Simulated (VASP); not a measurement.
A run of VASP 6.6.1 is set up as follows.

INCAR

```
SYSTEM = B2Ru
PREC = Accurate ; ENCUT = 520
EDIFF = 1E-6 ; ISMEAR = 1
SIGMA = 0.1 ; LREAL = .FALSE.
LASPH = .TRUE. ; NELM = 60
ALGO = Normal ; ISIF = 2
LWAVE = .FALSE. ; LCHARG = .TRUE.
GGA = PS ; LELF = .TRUE.
LVHAR = .TRUE. ; NBANDS = 29
```

File KPOINTS:

```
Automatic mesh
0
G
  8 5 6
  0 0 0
```

Contents of POSCAR:

```
B2Ru
1.0
    2.8650000000      0.0000000000      0.0000000000
    0.0000000000      4.6450000000      0.0000000000
    0.0000000000      0.0000000000      4.0450000000
B Ru
4 2
Direct
    0.0000000000      0.8090000000      0.3610000000
    0.0000000000      0.1910000000      0.3610000000
    0.5000000000      0.3090000000      0.6390000000
    0.5000000000      0.6910000000      0.6390000000
    0.0000000000      0.0000000000      0.8492000000
    0.5000000000      0.5000000000      0.1508000000
```

Potentials or basis: VASP PAW PBE potentials, release 64 (B, Ru_pv).

The run is started by

```console
$ cat potpaw_PBE.64/B/POTCAR potpaw_PBE.64/Ru_pv/POTCAR > POTCAR
$ mpirun -np 1 vasp_std > vasp.out
```

Task: Estimate the pressure.

Result: -4.5 GPa.

Task: Estimate the largest force.

Result: 0.528 eV/Å.

Task: Predict the band gap on the k mesh.

Result: Zero (band 20 reaches 11.34 eV, above the bottom of band 21 at 9.75 eV).

Forces in eV/Å, atoms in the order of the input:
```
B    0.000 -0.519  0.098
B    0.000  0.519  0.098
B    0.000 -0.519 -0.098
B    0.000  0.519 -0.098
Ru   0.000  0.000 -0.301
Ru   0.000  0.000  0.301
```

Caveat: the PAW data sets were made with another functional, which shifts forces and pressure a little.

Timing: the PBEsol single point behind this (6 atoms in its input) took 91 s (wall time) on one MPI rank of Intel Xeon Platinum 8259CL (Skylake/Cascade Lake). The host was shared, so the time is rough.
